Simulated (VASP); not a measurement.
# GaS: input slips in a phonon run and what they do, part 2 of 3

Some phonon runs on GaS get a fault in the input on purpose. Which of them show, and how? The starting structure is a measured crystal structure from the Crystallography Open Database.

VASP 6.6.1.

### Step 2. Reference modes (continued)

Level of this step: LDA; plane waves and PAW (Ga_d, S) (VASP).

OUTCAR, selected parts (step 2):

```text
ion  position               nearest neighbor table
   1  0.667  0.333  0.829-   6 2.31   6 2.31   6 2.31   3 2.41
   2  0.333  0.667  0.329-   5 2.31   5 2.31   5 2.31   4 2.41
   3  0.667  0.333  0.671-   8 2.31   8 2.31   8 2.31   1 2.41
   4  0.333  0.667  0.171-   7 2.31   7 2.31   7 2.31   2 2.41
   5  0.667  0.333  0.400-   2 2.31   2 2.31   2 2.31
   6  0.333  0.667  0.900-   1 2.31   1 2.31   1 2.31
   7  0.667  0.333  0.100-   4 2.31   4 2.31   4 2.31
   8  0.333  0.667  0.600-   3 2.31   3 2.31   3 2.31

  LATTYP: Found a hexagonal cell.
 ALAT       =     3.5345358890
 C/A-ratio  =     4.3016112807

 Subroutine GETGRP returns: Found 24 space group operations
 (whereof 12 operations were pure point group operations)

The static configuration has the point symmetry D_3d.
 The point group associated with its full space group is D_6h.

 Found     24 irreducible k-points:

   k-points           NKPTS =     24   k-points in BZ     NKDIM =     24   number of bands    NBANDS=     47

   dimension x,y,z NGX =    24 NGY =   24 NGZ =  108
   dimension x,y,z NGXF=    48 NGYF=   48 NGZF=  216

   ENCUT  =  450.0 eV  33.07 Ry    5.75 a.u.   6.11  6.11 26.30*2*pi/ulx,y,z

   NELECT =      76.0000    total number of electrons

 k-points in reciprocal lattice and weights: Automatic mesh
   0.00000000  0.00000000  0.00000000       0.006
   0.11111111  0.00000000  0.00000000       0.037
   0.22222222  0.00000000  0.00000000       0.037
   0.33333333  0.00000000  0.00000000       0.037
   0.44444444  0.00000000  0.00000000       0.037
   0.11111111  0.11111111  0.00000000       0.037
   0.22222222  0.11111111  0.00000000       0.074
   0.33333333  0.11111111  0.00000000       0.074
   0.44444444  0.11111111  0.00000000       0.037
[...]
0.33333333  0.22222222  0.50000000       0.074
   0.33333333  0.33333333  0.50000000       0.012

 average (electrostatic) potential at core
       1 -67.1148       2 -67.1327       3 -67.1184       4 -67.0961       5 -87.8687
       6 -87.8377       7 -87.8205       8 -87.8425

 E-fermi :   4.4065

 k-point     1 :       0.0000    0.0000    0.0000
  band No.  band energies     occupation
    ...
     34       2.7284      2.00000
     35       2.7284      2.00000
     36       2.8338      2.00000
     37       2.8338      2.00000
     38       4.2743      2.00000
     39       5.9808      0.00000
     40       6.6769      0.00000
     41       7.0504      0.00000
     42       7.3074      0.00000
     43       8.7945      0.00000
    ...

 k-point     2 :       0.1111    0.0000    0.0000
  band No.  band energies     occupation
    ...
     34       2.4920      2.00000
     35       2.5272      2.00000
     36       2.6564      2.00000
     37       2.9501      2.00000
     38       4.1812      2.00000
     39       6.7123      0.00000
     40       7.2025      0.00000
     41       7.5583      0.00000
     42       7.8120      0.00000
     43       8.3990      0.00000
    ...

 k-point     3 :       0.2222    0.0000    0.0000
  band No.  band energies     occupation
    ...
     34       2.0491      2.00000
     35       2.0846      2.00000
     36       2.2532      2.00000
     37       3.1197      2.00000
     38       3.7827      2.00000
     39       6.6745      0.00000
     40       7.1021      0.00000
     41       7.1994      0.00000
     42       7.2484      0.00000
     43       8.8963      0.00000
    ...

  Total        0.1331343      0.1331343      0.1307459      0.0000000      0.0000000      0.0000000
  in kB        1.2967057      1.2967057      1.2734433      0.0000000      0.0000000      0.0000000
  external PRESSURE =       1.2889516 kB  Pullay stress =       0.0000000 kB

  energy-cutoff  :      450.00
  volume of cell :      164.50
      direct lattice vectors                 reciprocal lattice vectors
     3.534535889  0.000000000  0.000000000     0.282922576  0.163345426  0.000000000
    -1.767267944  3.060997870  0.000000000     0.000000000  0.326690851  0.000000000
     0.000000000  0.000000000 15.204199452     0.000000000  0.000000000  0.065771302

 POSITION                                       TOTAL-FORCE (eV/Angst)
 -----------------------------------------------------------------------------------
      1.76727      1.02033     12.60859         0.000000      0.000000      0.002225
     -0.00000      2.04067      5.00649        -0.000000      0.000000     -0.130677
      1.76727      1.02033     10.19771         0.000000      0.000000      0.002321
     -0.00000      2.04067      2.59561        -0.000000      0.000000     -0.000600
      1.76727      1.02033      6.07225         0.000000     -0.000000      0.137498
     -0.00000      2.04067     13.68935        -0.000000      0.000000     -0.004259
      1.76727      1.02033      1.51485        -0.000000     -0.000000     -0.002023
     -0.00000      2.04067      9.11695        -0.000000      0.000000     -0.004486
 -----------------------------------------------------------------------------------
    total drift:                                0.000000     -0.000000      0.000091

  FREE ENERGIE OF THE ION-ELECTRON SYSTEM (eV)
  ---------------------------------------------------
  free  energy   TOTEN  =       -38.3659889183 eV

  energy  without entropy=      -38.3659889183  energy(sigma->0) =      -38.36598892

 Eigenvectors and eigenvalues of the dynamical matrix
 ----------------------------------------------------

   1 f  =   10.969840 THz    68.925538 2PiTHz  365.914475 cm-1    45.367592 meV
             X         Y         Z           dx          dy          dz
      1.767268  1.020333 12.608591    -0.000000    0.000000    0.363494
     -0.000000  2.040665  5.006491     0.000000    0.000000    0.363494
      1.767268  1.020333 10.197708    -0.000000    0.000000   -0.363494
     -0.000000  2.040665  2.595608     0.000000    0.000000   -0.363494
      1.767268  1.020333  6.087246    -0.000000   -0.000000   -0.343325
     -0.000000  2.040665 13.689345     0.000000   -0.000000   -0.343325
      1.767268  1.020333  1.514854    -0.000000   -0.000000    0.343325
     -0.000000  2.040665  9.116954     0.000000   -0.000000    0.343325

   2 f  =   10.942699 THz    68.755003 2PiTHz  365.009137 cm-1    45.255345 meV
             X         Y         Z           dx          dy          dz
      1.767268  1.020333 12.608591     0.000000    0.000000   -0.368785
     -0.000000  2.040665  5.006491     0.000000    0.000000    0.368785
      1.767268  1.020333 10.197708     0.000000   -0.000000    0.368785
     -0.000000  2.040665  2.595608     0.000000    0.000000   -0.368785
      1.767268  1.020333  6.087246    -0.000000   -0.000000   -0.337635
     -0.000000  2.040665 13.689345     0.000000   -0.000000    0.337635
      1.767268  1.020333  1.514854    -0.000000   -0.000000    0.337635
     -0.000000  2.040665  9.116954    -0.000000    0.000000   -0.337635

   3 f  =   10.194483 THz    64.053825 2PiTHz  340.051344 cm-1    42.160974 meV
             X         Y         Z           dx          dy          dz
      1.767268  1.020333 12.608591     0.000000    0.000000   -0.273689
     -0.000000  2.040665  5.006491    -0.000000   -0.000000    0.273689
      1.767268  1.020333 10.197708     0.000000    0.000000   -0.273689
     -0.000000  2.040665  2.595608     0.000000   -0.000000    0.273689
      1.767268  1.020333  6.087246     0.000000    0.000000   -0.418443
     -0.000000  2.040665 13.689345    -0.000000   -0.000000    0.418443
      1.767268  1.020333  1.514854    -0.000000    0.000000   -0.418443
     -0.000000  2.040665  9.116954    -0.000000   -0.000000    0.418443

   4 f  =    9.695348 THz    60.917667 2PiTHz  323.401994 cm-1    40.096719 meV
             X         Y         Z           dx          dy          dz
      1.767268  1.020333 12.608591     0.000000   -0.000000   -0.280468
     -0.000000  2.040665  5.006491    -0.000000    0.000000   -0.280468
      1.767268  1.020333 10.197708     0.000000    0.000000   -0.280468
     -0.000000  2.040665  2.595608     0.000000    0.000000   -0.280468
      1.767268  1.020333  6.087246     0.000000   -0.000000    0.413930
     -0.000000  2.040665 13.689345    -0.000000    0.000000    0.413930
      1.767268  1.020333  1.514854    -0.000000   -0.000000    0.413930
     -0.000000  2.040665  9.116954    -0.000000    0.000000    0.413930

   5 f  =    8.972452 THz    56.375580 2PiTHz  299.288793 cm-1    37.107064 meV
             X         Y         Z           dx          dy          dz
      1.767268  1.020333 12.608591    -0.278760   -0.000000   -0.000000
     -0.000000  2.040665  5.006491     0.278760    0.000000   -0.000000
      1.767268  1.020333 10.197708    -0.278760   -0.000000    0.000000
     -0.000000  2.040665  2.595608     0.278760    0.000000    0.000000
      1.767268  1.020333  6.087246    -0.415082   -0.000001    0.000000
     -0.000000  2.040665 13.689345     0.415082    0.000001    0.000000
      1.767268  1.020333  1.514854    -0.415082   -0.000001    0.000000
     -0.000000  2.040665  9.116954     0.415082    0.000001    0.000000

   6 f  =    8.972452 THz    56.375580 2PiTHz  299.288793 cm-1    37.107064 meV
             X         Y         Z           dx          dy          dz
      1.767268  1.020333 12.608591    -0.000000    0.278760   -0.000000
     -0.000000  2.040665  5.006491     0.000000   -0.278760   -0.000000
      1.767268  1.020333 10.197708    -0.000000    0.278760   -0.000000
     -0.000000  2.040665  2.595608     0.000000   -0.278760   -0.000000
      1.767268  1.020333  6.087246    -0.000001    0.415082    0.000000
     -0.000000  2.040665 13.689345     0.000001   -0.415082    0.000000
      1.767268  1.020333  1.514854    -0.000001    0.415082    0.000000
     -0.000000  2.040665  9.116954     0.000001   -0.415082    0.000000

   7 f  =    8.953441 THz    56.256128 2PiTHz  298.654641 cm-1    37.028440 meV
             X         Y         Z           dx          dy          dz
      1.767268  1.020333 12.608591    -0.281114    0.000001   -0.000000
     -0.000000  2.040665  5.006491    -0.281114    0.000001   -0.000000
      1.767268  1.020333 10.197708    -0.281114    0.000001   -0.000000
     -0.000000  2.040665  2.595608    -0.281114    0.000001   -0.000000
      1.767268  1.020333  6.087246     0.413491   -0.000001    0.000000
     -0.000000  2.040665 13.689345     0.413491   -0.000001    0.000000
      1.767268  1.020333  1.514854     0.413491   -0.000001    0.000000
     -0.000000  2.040665  9.116954     0.413491   -0.000001    0.000000

   8 f  =    8.953441 THz    56.256128 2PiTHz  298.654641 cm-1    37.028440 meV
             X         Y         Z           dx          dy          dz
      1.767268  1.020333 12.608591    -0.000001   -0.281114   -0.000000
     -0.000000  2.040665  5.006491    -0.000001   -0.281114   -0.000000
      1.767268  1.020333 10.197708    -0.000001   -0.281114   -0.000000
     -0.000000  2.040665  2.595608    -0.000001   -0.281114   -0.000000
      1.767268  1.020333  6.087246     0.000001    0.413491    0.000000
     -0.000000  2.040665 13.689345     0.000001    0.413491    0.000000
      1.767268  1.020333  1.514854     0.000001    0.413491    0.000000
     -0.000000  2.040665  9.116954     0.000001    0.413491    0.000000

   9 f  =    8.834608 THz    55.509477 2PiTHz  294.690791 cm-1    36.536985 meV
             X         Y         Z           dx          dy          dz
      1.767268  1.020333 12.608591    -0.267749   -0.000000    0.000000
     -0.000000  2.040665  5.006491    -0.267749   -0.000000    0.000000
      1.767268  1.020333 10.197708     0.267749    0.000000    0.000000
     -0.000000  2.040665  2.595608     0.267749    0.000000    0.000000
      1.767268  1.020333  6.087246     0.422268    0.000000    0.000000
     -0.000000  2.040665 13.689345     0.422268    0.000000   -0.000000
      1.767268  1.020333  1.514854    -0.422268   -0.000000   -0.000000
     -0.000000  2.040665  9.116954    -0.422268   -0.000000   -0.000000

  10 f  =    8.834608 THz    55.509477 2PiTHz  294.690791 cm-1    36.536985 meV
             X         Y         Z           dx          dy          dz
      1.767268  1.020333 12.608591     0.000000   -0.267749    0.000000
     -0.000000  2.040665  5.006491     0.000000   -0.267749    0.000000
      1.767268  1.020333 10.197708    -0.000000    0.267749    0.000000
     -0.000000  2.040665  2.595608    -0.000000    0.267749    0.000000
      1.767268  1.020333  6.087246    -0.000000    0.422268   -0.000000
     -0.000000  2.040665 13.689345    -0.000000    0.422268   -0.000000
      1.767268  1.020333  1.514854     0.000000   -0.422268   -0.000000
     -0.000000  2.040665  9.116954     0.000000   -0.422268   -0.000000

  11 f  =    8.813612 THz    55.377558 2PiTHz  293.990453 cm-1    36.450154 meV
             X         Y         Z           dx          dy          dz
      1.767268  1.020333 12.608591    -0.270586    0.000002    0.000000
     -0.000000  2.040665  5.006491     0.270586   -0.000002    0.000000
      1.767268  1.020333 10.197708     0.270586   -0.000002   -0.000000
     -0.000000  2.040665  2.595608    -0.270586    0.000002   -0.000000
    [... 144 further lines ...]
     -0.000000  2.040665 13.689345    -0.032178    0.279267   -0.000000
      1.767268  1.020333  1.514854    -0.032178    0.279267   -0.000000
     -0.000000  2.040665  9.116954    -0.032178    0.279267   -0.000000

 ELASTIC MODULI CONTR FROM IONIC RELAXATION (kBar)
 Direction    XX          YY          ZZ          XY          YZ          ZX
 --------------------------------------------------------------------------------
 XX        -375.1113   -128.2463   -271.6830     -0.0000      0.0000     -0.0000
 YY        -128.2463   -375.1113   -271.6830      0.0000     -0.0000      0.0000
 ZZ        -271.6830   -271.6830  -1033.7196     -0.0000     -0.0000     -0.0000
 XY          -0.0000      0.0000     -0.0000   -123.4325     -0.0000     -0.0000
 YZ           0.0000      0.0000     -0.0000     -0.0000   -461.3461     -0.0000
 ZX          -0.0000      0.0000     -0.0000     -0.0000     -0.0000   -461.3463
 --------------------------------------------------------------------------------

 total charge
# of ion       s       p       d       tot
------------------------------------------
    1        0.890   0.819  10.025  11.734
    2        0.890   0.819  10.025  11.734
    3        0.890   0.819  10.025  11.734
    4        0.890   0.819  10.025  11.734
    5        1.347   2.376   0.000   3.723
    6        1.347   2.376   0.000   3.723
    7        1.347   2.376   0.000   3.723
    8        1.347   2.376   0.000   3.723
--------------------------------------------------
tot          8.946  12.779  40.099  61.825

[... 3 further parts left out ...]
```

The last energy, forces, stress and levels in OUTCAR belong to the last displaced cell, not to the cell of POSCAR.

Reference: the zone-centre modes are B1g (2) 340.1, A2u 323.4, A1g 188.5, B2u 181.5, E1g 72.6, E2u 69.8, B1g (1) 42.6, E2g 24.3 cm⁻¹ (levels within 1 cm⁻¹ of another are left out).

### Step 3. Modes with a cutoff far too low

A slip made on purpose: a cutoff far too low. Against step 2 the input has ENCUT = 160 (also changed: NELM).

File INCAR:

```
SYSTEM = GaS
PREC = Accurate
ENCUT = 160
EDIFF = 1E-08
NELM = 60
ISMEAR = 0
SIGMA = 0.03
LREAL = .FALSE.
ALGO = Normal
GGA = CA
NBANDS = 47
LORBIT = 11
LWAVE = .FALSE.
LCHARG = .FALSE.
KPAR = 8
IBRION = 6
NFREE = 2
POTIM = 0.015
NSW = 1
ISIF = 2
```

File POSCAR:

```
GaS
1.0
    3.5345358890      0.0000000000      0.0000000000
   -1.7672679445      3.0609978704      0.0000000000
    0.0000000000      0.0000000000     15.2041994522
Ga S
4 4
Direct
    0.6666666667      0.3333333333      0.8292834531
    0.3333333333      0.6666666667      0.3292834531
    0.6666666667      0.3333333333      0.6707165469
    0.3333333333      0.6666666667      0.1707165469
    0.6666666667      0.3333333333      0.4003660823
    0.3333333333      0.6666666667      0.9003660823
    0.6666666667      0.3333333333      0.0996339177
    0.3333333333      0.6666666667      0.5996339177
```

File KPOINTS:

```
Automatic mesh
0
Gamma
9 9 2
0 0 0
```

Potentials, in the order of the species: Ga_d and S (LDA family, release 64).

Launch:

```
$ mpirun -np 8 vasp_std
```

The log of the run:

```text
[banner, memory and clock lines left out]
running    8 mpi-ranks, on    1 nodes
[...]
[... a notice as in an earlier step ...]

 LDA part: xc-table for (Slater(with rela. corr.)+CA(PZ))
 , standard interpolation
 POSCAR, INCAR and KPOINTS ok, starting setup
[...]
entering main loop
       N       E                     dE             d eps       ncg     rms          rms(c)
DAV:   1     0.354801607734E+03    0.35480E+03   -0.20272E+04  2629   0.860E+02
DAV:   2     0.683780249094E+01   -0.34796E+03   -0.33380E+03  2606   0.261E+02
DAV:   3    -0.239346102867E+02   -0.30772E+02   -0.30328E+02  2602   0.720E+01
DAV:   4    -0.251952818199E+02   -0.12607E+01   -0.12540E+01  3139   0.156E+01
[...]
DAV:  20    -0.214571068877E+02    0.10332E-07   -0.56344E-09  1520   0.409E-04    0.398E-04
DAV:  21    -0.214571068766E+02    0.11098E-07   -0.18306E-09  1499   0.264E-04    0.222E-04
DAV:  22    -0.214571068718E+02    0.47894E-08   -0.51542E-10  1478   0.132E-04
   1 F= -.21457107E+02 E0= -.21457107E+02  d E =-.157112E-18
[... from here on, the cycles between the ionic steps are left out ...]
   2 F= -.21456300E+02 E0= -.21456300E+02  d E =-.146803E-18
   3 F= -.21456300E+02 E0= -.21456300E+02  d E =-.169210E-18
   4 F= -.21453748E+02 E0= -.21453748E+02  d E =-.551688E-17
   5 F= -.21458665E+02 E0= -.21458665E+02  d E =-.470892E-20
   6 F= -.21456244E+02 E0= -.21456244E+02  d E =-.172256E-18
   7 F= -.21456244E+02 E0= -.21456244E+02  d E =-.139377E-18
   8 F= -.21455683E+02 E0= -.21455683E+02  d E =-.359584E-18
   9 F= -.21456424E+02 E0= -.21456424E+02  d E =-.161135E-18
 Finite differences progress:
  Degree of freedom:   4/  4
  Displacement:        2/  2
  Total:               8/  8
```

Elapsed: 51 s, on 8 MPI ranks of Intel Xeon Platinum 8259CL at 2.50GHz (Skylake/Cascade Lake), shared host; peak memory 2.4 GiB.

OUTCAR, selected parts (step 3):

```text
  Total     -165.2701385   -165.2701385   -168.0160581      0.0000000      0.0000000      0.0000000
  in kB    -1609.7038843  -1609.7038843  -1636.4486886      0.0000000      0.0000000      0.0000000
  external PRESSURE =   -1618.6188191 kB  Pullay stress =       0.0000000 kB

 POSITION                                       TOTAL-FORCE (eV/Angst)
 -----------------------------------------------------------------------------------
      1.76727      1.02033     12.60859         0.000000      0.000000     -0.159901
     -0.00000      2.04067      5.00649        -0.000000      0.000000     -0.298460
      1.76727      1.02033     10.19771         0.000000      0.000000      0.165658
     -0.00000      2.04067      2.59561        -0.000000      0.000000      0.164181
      1.76727      1.02033      6.07225        -0.000000      0.000000      0.115442
     -0.00000      2.04067     13.68935        -0.000000      0.000000     -0.027408
      1.76727      1.02033      1.51485         0.000000     -0.000000      0.019650
     -0.00000      2.04067      9.11695        -0.000000      0.000000      0.020839
 -----------------------------------------------------------------------------------
    total drift:                                0.000001      0.000001     -0.000553

  FREE ENERGIE OF THE ION-ELECTRON SYSTEM (eV)
  ---------------------------------------------------
  free  energy   TOTEN  =       -21.4564238533 eV

  energy  without entropy=      -21.4564238533  energy(sigma->0) =      -21.45642385

[... 1 part as in an earlier step ...]

[... 2 further parts left out ...]
[key lines of the parts left out:]
E-fermi :   4.4185
```

The last energy, forces and stress in OUTCAR belong to the last displaced cell, not to that of POSCAR.

With a cutoff far too low the compared modes are at the top B1g (2) 346.0, A2u 325.7 cm⁻¹, at the bottom A1g -54.7, B2u -112.4 cm⁻¹, with 4 more of the listed ones between; B2u, real with the reference, turns imaginary. Imaginary, given as negative numbers: A1g, B2u and E2u.

(Continued in part 3 of 3.)

[Lines on the potential files, build, host, timing and source positions are cut from VASP's logs without a mark.]

[Logs are printed without paths, hosts, clocks, repeated set-up lines and the standing remarks that a program may print on its own settings, such as how far it seeks lower states.]

[Hosts, paths, dates, database ids (printed as entryN), source tags and the programs' standing remarks are cut or masked in the printed files.]
